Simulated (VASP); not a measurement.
# MnRh (Pm-3m) in VASP: a series of runs

Runs on MnRh. Level: PBE. Tasks: single point.

Program: VASP 6.6.1. These are calculated values, not measurements. Logs are shortened: lines on timing, memory, paths and dates and some standing lists are left out, and cuts for length are marked.

### 1 Starting point

The structure is cubic, space group Pm-3m (No. 221). The conventional cell has a = 3.044 Å, b = 3.044 Å, c = 3.044 Å, α = 90.00°, β = 90.00°, γ = 90.00°. Around Rh (site symmetry m-3m) lie 8 Mn at 2.64 Å. Around Mn (site symmetry m-3m) lie 8 Rh at 2.64 Å.

### 2 Single point, PBE, collinear spin, ferromagnetic start

INCAR

```
ADDGRID  = False        
ALGO     = Normal         # electronic algorithm
EDIFF    = 1E-6           # SCF threshold, eV
ENCUT    = 450            # plane-wave cutoff, eV
GGA      = PE             # functional
ISIF     = 2              # what is computed and relaxed
ISMEAR   = 0              # smearing method
ISPIN    = 2              # spin polarisation
LASPH    = True           # aspherical terms in the spheres
LCHARG   = False          # write CHGCAR
LMAXMIX  = 4              # l up to which the mixer works
LORBIT   = 11             # projections on sites
LREAL    = False          # projectors in reciprocal space
LWAVE    = False          # write WAVECAR
MAGMOM   = 0.6 4          # initial moments
NELM     = 100            # most SCF steps
PREC     = Low            # precision mode
SIGMA    = 0.15           # smearing width, eV
```

KPOINTS

```
k-points
0
Gamma
  11 11 11
```

POSCAR

```
MnRh
1.0
    3.0440000000      0.0000000000      0.0000000000
    0.0000000000      3.0440000000      0.0000000000
    0.0000000000      0.0000000000      3.0440000000
Rh Mn
1 1
Direct
    0.5000000000      0.5000000000      0.5000000000
    0.0000000000      0.0000000000      0.0000000000
```

Potentials or basis: VASP PAW PBE potentials, release 64 (Rh, Mn).

The run is started by

```sh
$ cat potpaw_PBE.64/Rh/POTCAR potpaw_PBE.64/Mn/POTCAR > POTCAR
$ mpirun -np 1 vasp_std > vasp.out
```

OUTCAR:

```text
EDIFF = 1E-6
   ENCUT = 450
   GGA = PE
   ISIF = 2
   ISMEAR = 0
   ISPIN = 2
   LASPH = True
   LORBIT = 11
   LREAL = False
   NELM = 100
   PREC = Low

 Found     56 irreducible k-points:

 Following reciprocal coordinates:
            Coordinates               Weight
  0.000000  0.000000  0.000000      1.000000
  0.090909  0.000000  0.000000      6.000000
  0.181818  0.000000  0.000000      6.000000
  0.272727  0.000000  0.000000      6.000000
  0.363636  0.000000  0.000000      6.000000
  0.454545  0.000000  0.000000      6.000000
   k-points           NKPTS =     56   k-points in BZ     NKDIM =     56   number of bands    NBANDS=     14
   number of dos      NEDOS =    301   number of ions     NIONS =      2
   total plane-waves  NPLWV =   4096
   dimension x,y,z NGX =    16 NGY =   16 NGZ =   16
   dimension x,y,z NGXF=    16 NGYF=   16 NGZF=   16
   ions per type =               1   1
   NGX,Y,Z   is equivalent  to a cutoff of   8.74,  8.74,  8.74 a.u.
   NGXF,Y,Z  is equivalent  to a cutoff of   8.74,  8.74,  8.74 a.u.
 SYSTEM =  unknown system
   PREC   = low       normal or accurate (medium, high low for compatibility)
   ISTART =      0    job   : 0-new  1-cont  2-samecut
   ICHARG =      2    charge: 1-file 2-atom 10-const
   ISPIN  =      2    spin polarized calculation?
   LNONCOLLINEAR =      F non collinear calculations
   LSORBIT =      F    spin-orbit coupling
   LASPH  =      T    aspherical Exc in radial PAW
   ENCUT  =  450.0 eV  33.07 Ry    5.75 a.u.   5.27  5.27  5.27*2*pi/ulx,y,z
   NELM   =    100;   NELMIN=  2; NELMDL= -5     # of ELM steps
   EDIFF  = 0.1E-05   stopping-criterion for ELM
   LREAL  =      F    real-space projection
   EDIFFG = 0.1E-04   stopping-criterion for IOM
   NSW    =      0    number of steps for IOM
   IBRION =     -1    ionic relax: 0-MD 1-quasi-New 2-CG
   NFREE  =      0    steps in history (QN), initial steepest desc. (CG)
   ISIF   =      2    stress and relaxation
   ISYM   =      2    0-nonsym 1-usesym 2-fastsym
   POTIM  = 0.5000    time-step for ionic-motion
   TEBEG  =    0.0;   TEEND  =   0.0 temperature during run
   PSTRESS=    0.0 pullay stress
   NELECT =      16.0000    total number of electrons
   NUPDOWN=      -1.0000    fix difference up-down
   EMIN   =  10.00;   EMAX   =-10.00  energy-range for DOS
   EFERMI =   0.00;   METHOD = LEGACY
   ISMEAR =     0;   SIGMA  =   0.15  broadening in eV -4-tet -1-fermi 0-gaus
   EFERMI_NEDOS =   21; number of points for ismear=-14 and -15
   IALGO  =     38    algorithm
   IMIX   =      4    mixing-type and parameters
     AMIX     =   0.40;   BMIX     =  1.00
     AMIX_MAG =   1.60;   BMIX_MAG =  1.00
  volume/ion in A,a.u.               =      14.10        95.17
  Fermi-wavevector in a.u.,A,eV,Ry     =   1.355200  2.560957 24.988025  1.836568
  Thomas-Fermi vector in A             =   2.482308
   LORBIT       =     11    0 simple, 1 ext, 2 COOP (PROOUT), +10 PAW based schemes
   GGA     = PE    functional components
   LHFCALC =     F    Hartree Fock is set to
   AEXX    =    0.0000 exact exchange contribution
   IVDW    =     0    specifies the selected vdW correction
   LEPSILON=     F    determine dielectric tensor
   LRPA    =     F    only Hartree local field effects (RPA)
[... 23 lines left out ...]
 Fermi energy:         8.0564595756

 spin component 1

 k-point     1 :       0.0000    0.0000    0.0000
  band No.  band energies     occupation
      1       0.3001      1.00000
      2       2.8661      1.00000
      3       2.8661      1.00000
      4       5.4424      1.00000
      5       5.4424      1.00000
      6       5.4424      1.00000
      7       6.9448      1.00000
      8       6.9448      1.00000
      9       8.3294      0.00504
     10       8.3294      0.00504
     11       8.3294      0.00504
     12      16.6917      0.00000
     13      16.6917      0.00000
     14      16.6917      0.00000
[... 71 lines left out ...]
      1       3.1992      1.00000
      2       3.8701      1.00000
      3       4.4458      1.00000
      4       5.1407      1.00000
      5       5.8064      1.00000
      6       5.8064      1.00000
      7       6.1305      1.00000
      8       6.1305      1.00000
      9       6.4618      1.00000
     10       7.1709      1.00000
     11       7.7552      0.99775
     12       9.2960      0.00000
     13      22.2704      0.00000
     14      22.9250      0.00000

 [... further k-points ...]

 spin component 2

 k-point     1 :       0.0000    0.0000    0.0000
  band No.  band energies     occupation
      1       0.6980      1.00000
      2       3.9126      1.00000
      3       3.9126      1.00000
      4       6.6495      1.00000
      5       6.6495      1.00000
      6       6.6495      1.00000
      7       9.7191      0.00000
      8       9.7191      0.00000
      9      10.6216      0.00000
     10      10.6217      0.00000
     11      10.6217      0.00000
     12      17.1883      0.00000
     13      17.1883      0.00000
     14      17.1883      0.00000
[... 71 lines left out ...]
      1       3.5351      1.00000
      2       4.9462      1.00000
      3       5.0289      1.00000
      4       6.1916      1.00000
      5       6.1916      1.00000
      6       7.3180      1.00000
      7       8.1569      0.17182
      8       8.9352      0.00000
      9       8.9353      0.00000
     10       9.7211      0.00000
     11       9.7650      0.00000
     12      11.1824      0.00000
     13      23.5059      0.00000
     14      23.6656      0.00000

 [... further k-points ...]
[... 5 lines left out ...]
  --------------------------------------------------------------------------------------
  -------------------------------------------------------------------------------------
  Total       -0.4468147     -0.4468147     -0.4468147      0.0000000      0.0000000      0.0000000
  in kB      -25.3807309    -25.3807309    -25.3807309      0.0000000      0.0000000      0.0000000
  external PRESSURE =     -25.3807309 kB  Pullay stress =       0.0000000 kB

 VOLUME and BASIS-vectors are now :
 -----------------------------------------------------------------------------
  energy-cutoff  :      450.00
  volume of cell :       28.21
      direct lattice vectors                 reciprocal lattice vectors
     3.044000000  0.000000000  0.000000000     0.328515112  0.000000000  0.000000000
     0.000000000  3.044000000  0.000000000     0.000000000  0.328515112  0.000000000
     0.000000000  0.000000000  3.044000000     0.000000000  0.000000000  0.328515112

 POSITION                                       TOTAL-FORCE (eV/Angst)
 -----------------------------------------------------------------------------------
      1.52200      1.52200      1.52200         0.000000      0.000000      0.000000
      0.00000      0.00000      0.00000         0.000000      0.000000      0.000000
 -----------------------------------------------------------------------------------
    total drift:                                0.000000      0.000000      0.000000

  FREE ENERGIE OF THE ION-ELECTRON SYSTEM (eV)
  ---------------------------------------------------
  free  energy   TOTEN  =       -16.5878531525 eV

  energy  without entropy=      -16.5684806481  energy(sigma->0) =      -16.57816690

 total charge

# of ion       s       p       d       tot
------------------------------------------
    1        0.477   0.501   7.438   8.416
    2        0.350   0.335   4.917   5.601
--------------------------------------------------
tot          0.827   0.836  12.354  14.017

 magnetization (x)

# of ion       s       p       d       tot
------------------------------------------
    1       -0.023  -0.025   0.524   0.475
    2        0.022   0.010   3.447   3.479
--------------------------------------------------
tot         -0.001  -0.015   3.971   3.954
```

OSZICAR:

```text
N       E                     dE             d eps       ncg     rms          rms(c)
DAV:   1     0.741738666300E+02    0.74174E+02   -0.68468E+03  3288   0.111E+03
DAV:   2    -0.155048250358E+02   -0.89679E+02   -0.79435E+02  3190   0.233E+02
DAV:   3    -0.182647977601E+02   -0.27600E+01   -0.26683E+01  3880   0.517E+01
DAV:   4    -0.183074093655E+02   -0.42612E-01   -0.42571E-01  3652   0.517E+00
DAV:   5    -0.183091407270E+02   -0.17314E-02   -0.17313E-02  4616   0.114E+00    0.151E+01
DAV:   6    -0.249688820329E+02   -0.66597E+01   -0.44443E+01  3710   0.121E+02    0.410E+01
DAV:   7    -0.164090945423E+02    0.85598E+01   -0.20657E+01  4508   0.106E+02    0.772E+00
DAV:   8    -0.165883280454E+02   -0.17923E+00   -0.77137E-01  3932   0.149E+01    0.332E+00
DAV:   9    -0.166001301888E+02   -0.11802E-01   -0.53471E-02  4364   0.375E+00    0.191E+00
DAV:  10    -0.165893534118E+02    0.10777E-01   -0.17529E-02  4600   0.245E+00    0.840E-01
DAV:  11    -0.165876943093E+02    0.16591E-02   -0.31042E-03  4280   0.971E-01    0.240E-01
DAV:  12    -0.165878400476E+02   -0.14574E-03   -0.61604E-04  4114   0.609E-01    0.630E-02
DAV:  13    -0.165878588807E+02   -0.18833E-04   -0.86153E-05  4508   0.155E-01    0.375E-02
DAV:  14    -0.165878523476E+02    0.65331E-05   -0.64679E-06  3618   0.429E-02    0.215E-02
DAV:  15    -0.165878531525E+02   -0.80494E-06   -0.17646E-06  2058   0.322E-02
   1 F= -.16587853E+02 E0= -.16578167E+02  d E =-.193725E-01  mag=     4.0769
```

Run time: 11 s. Hardware: 1 thread of Intel Xeon Platinum 8488C (Sapphire Rapids), shared host; peak memory 0.12 GiB.

The run converged, but some of its settings lie outside the range that counts as converged, so its numbers aren't taken as properties of the crystal.

What came out:

```
Free energy                                           : -16.5879 eV
Pressure                                              : -2.5 GPa
Band gap on the k mesh                                : none (metal or under the smearing width)
Net moment                                            : 4.08 μB per cell
Site moments                                          : Rh +0.47; Mn +3.48 μB
Valence electrons inside the program's atomic spheres : Rh 8.42; Mn 5.60
```

### 3 Single point, PBE, collinear spin, ferromagnetic start

INCAR is that of step 2.

KPOINTS is that of step 2.

POSCAR

```
MnRh
1.0
    3.0440000000      0.0000000000      0.0000000000
    0.0000000000      3.0440000000      0.0000000000
    0.0000000000      0.0000000000      3.0440000000
Rh Mn
1 1
Direct
    0.5066550000      0.5293760000      0.4957500000
    0.0262590000      0.0024920000      0.0073970000
```

Potentials or basis: VASP PAW PBE potentials, release 64 (Rh, Mn).

The run is started by

```sh
$ cat potpaw_PBE.64/Rh/POTCAR potpaw_PBE.64/Mn/POTCAR > POTCAR
$ mpirun -np 1 vasp_std > vasp.out
```

Wall time 90 s (1 thread of Intel Xeon Platinum 8488C (Sapphire Rapids), shared host); peak memory 0.42 GiB.

These settings aren't checked as converged: the numbers below hold their error.

Results:

| Quantity | Value |
| --- | --- |
| Free energy | -16.5536 eV |
| Pressure | -1.9 GPa |
| Largest force | 0.630 eV/Å |
| Band gap on the k mesh | none (metal or under the smearing width) |
| Net moment | 4.07 μB per cell |
| Site moments | Rh +0.48; Mn +3.47 μB |
| Valence electrons inside the program's atomic spheres | Rh 8.42; Mn 5.61 |

### 4 For comparison

An earlier run on the cell as given: functional PBE; potentials or basis VASP PAW PBE potentials, release 64 (Rh_pv, Mn_pv); cutoff 520 eV; k mesh 9 × 9 × 9; occupations fermi-dirac, width 0.05 eV; collinear spin, ferromagnetic start; starting moments [0.6, 4.0] μB.

- Pressure: -1.9 GPa
- Band gap on the k mesh: none (metal or under the smearing width)
- Net moment: 4.09 μB per cell
- Site moments: Rh +0.50; Mn +3.50 μB
- Valence electrons inside the program's atomic spheres: Rh 13.80; Mn 11.55
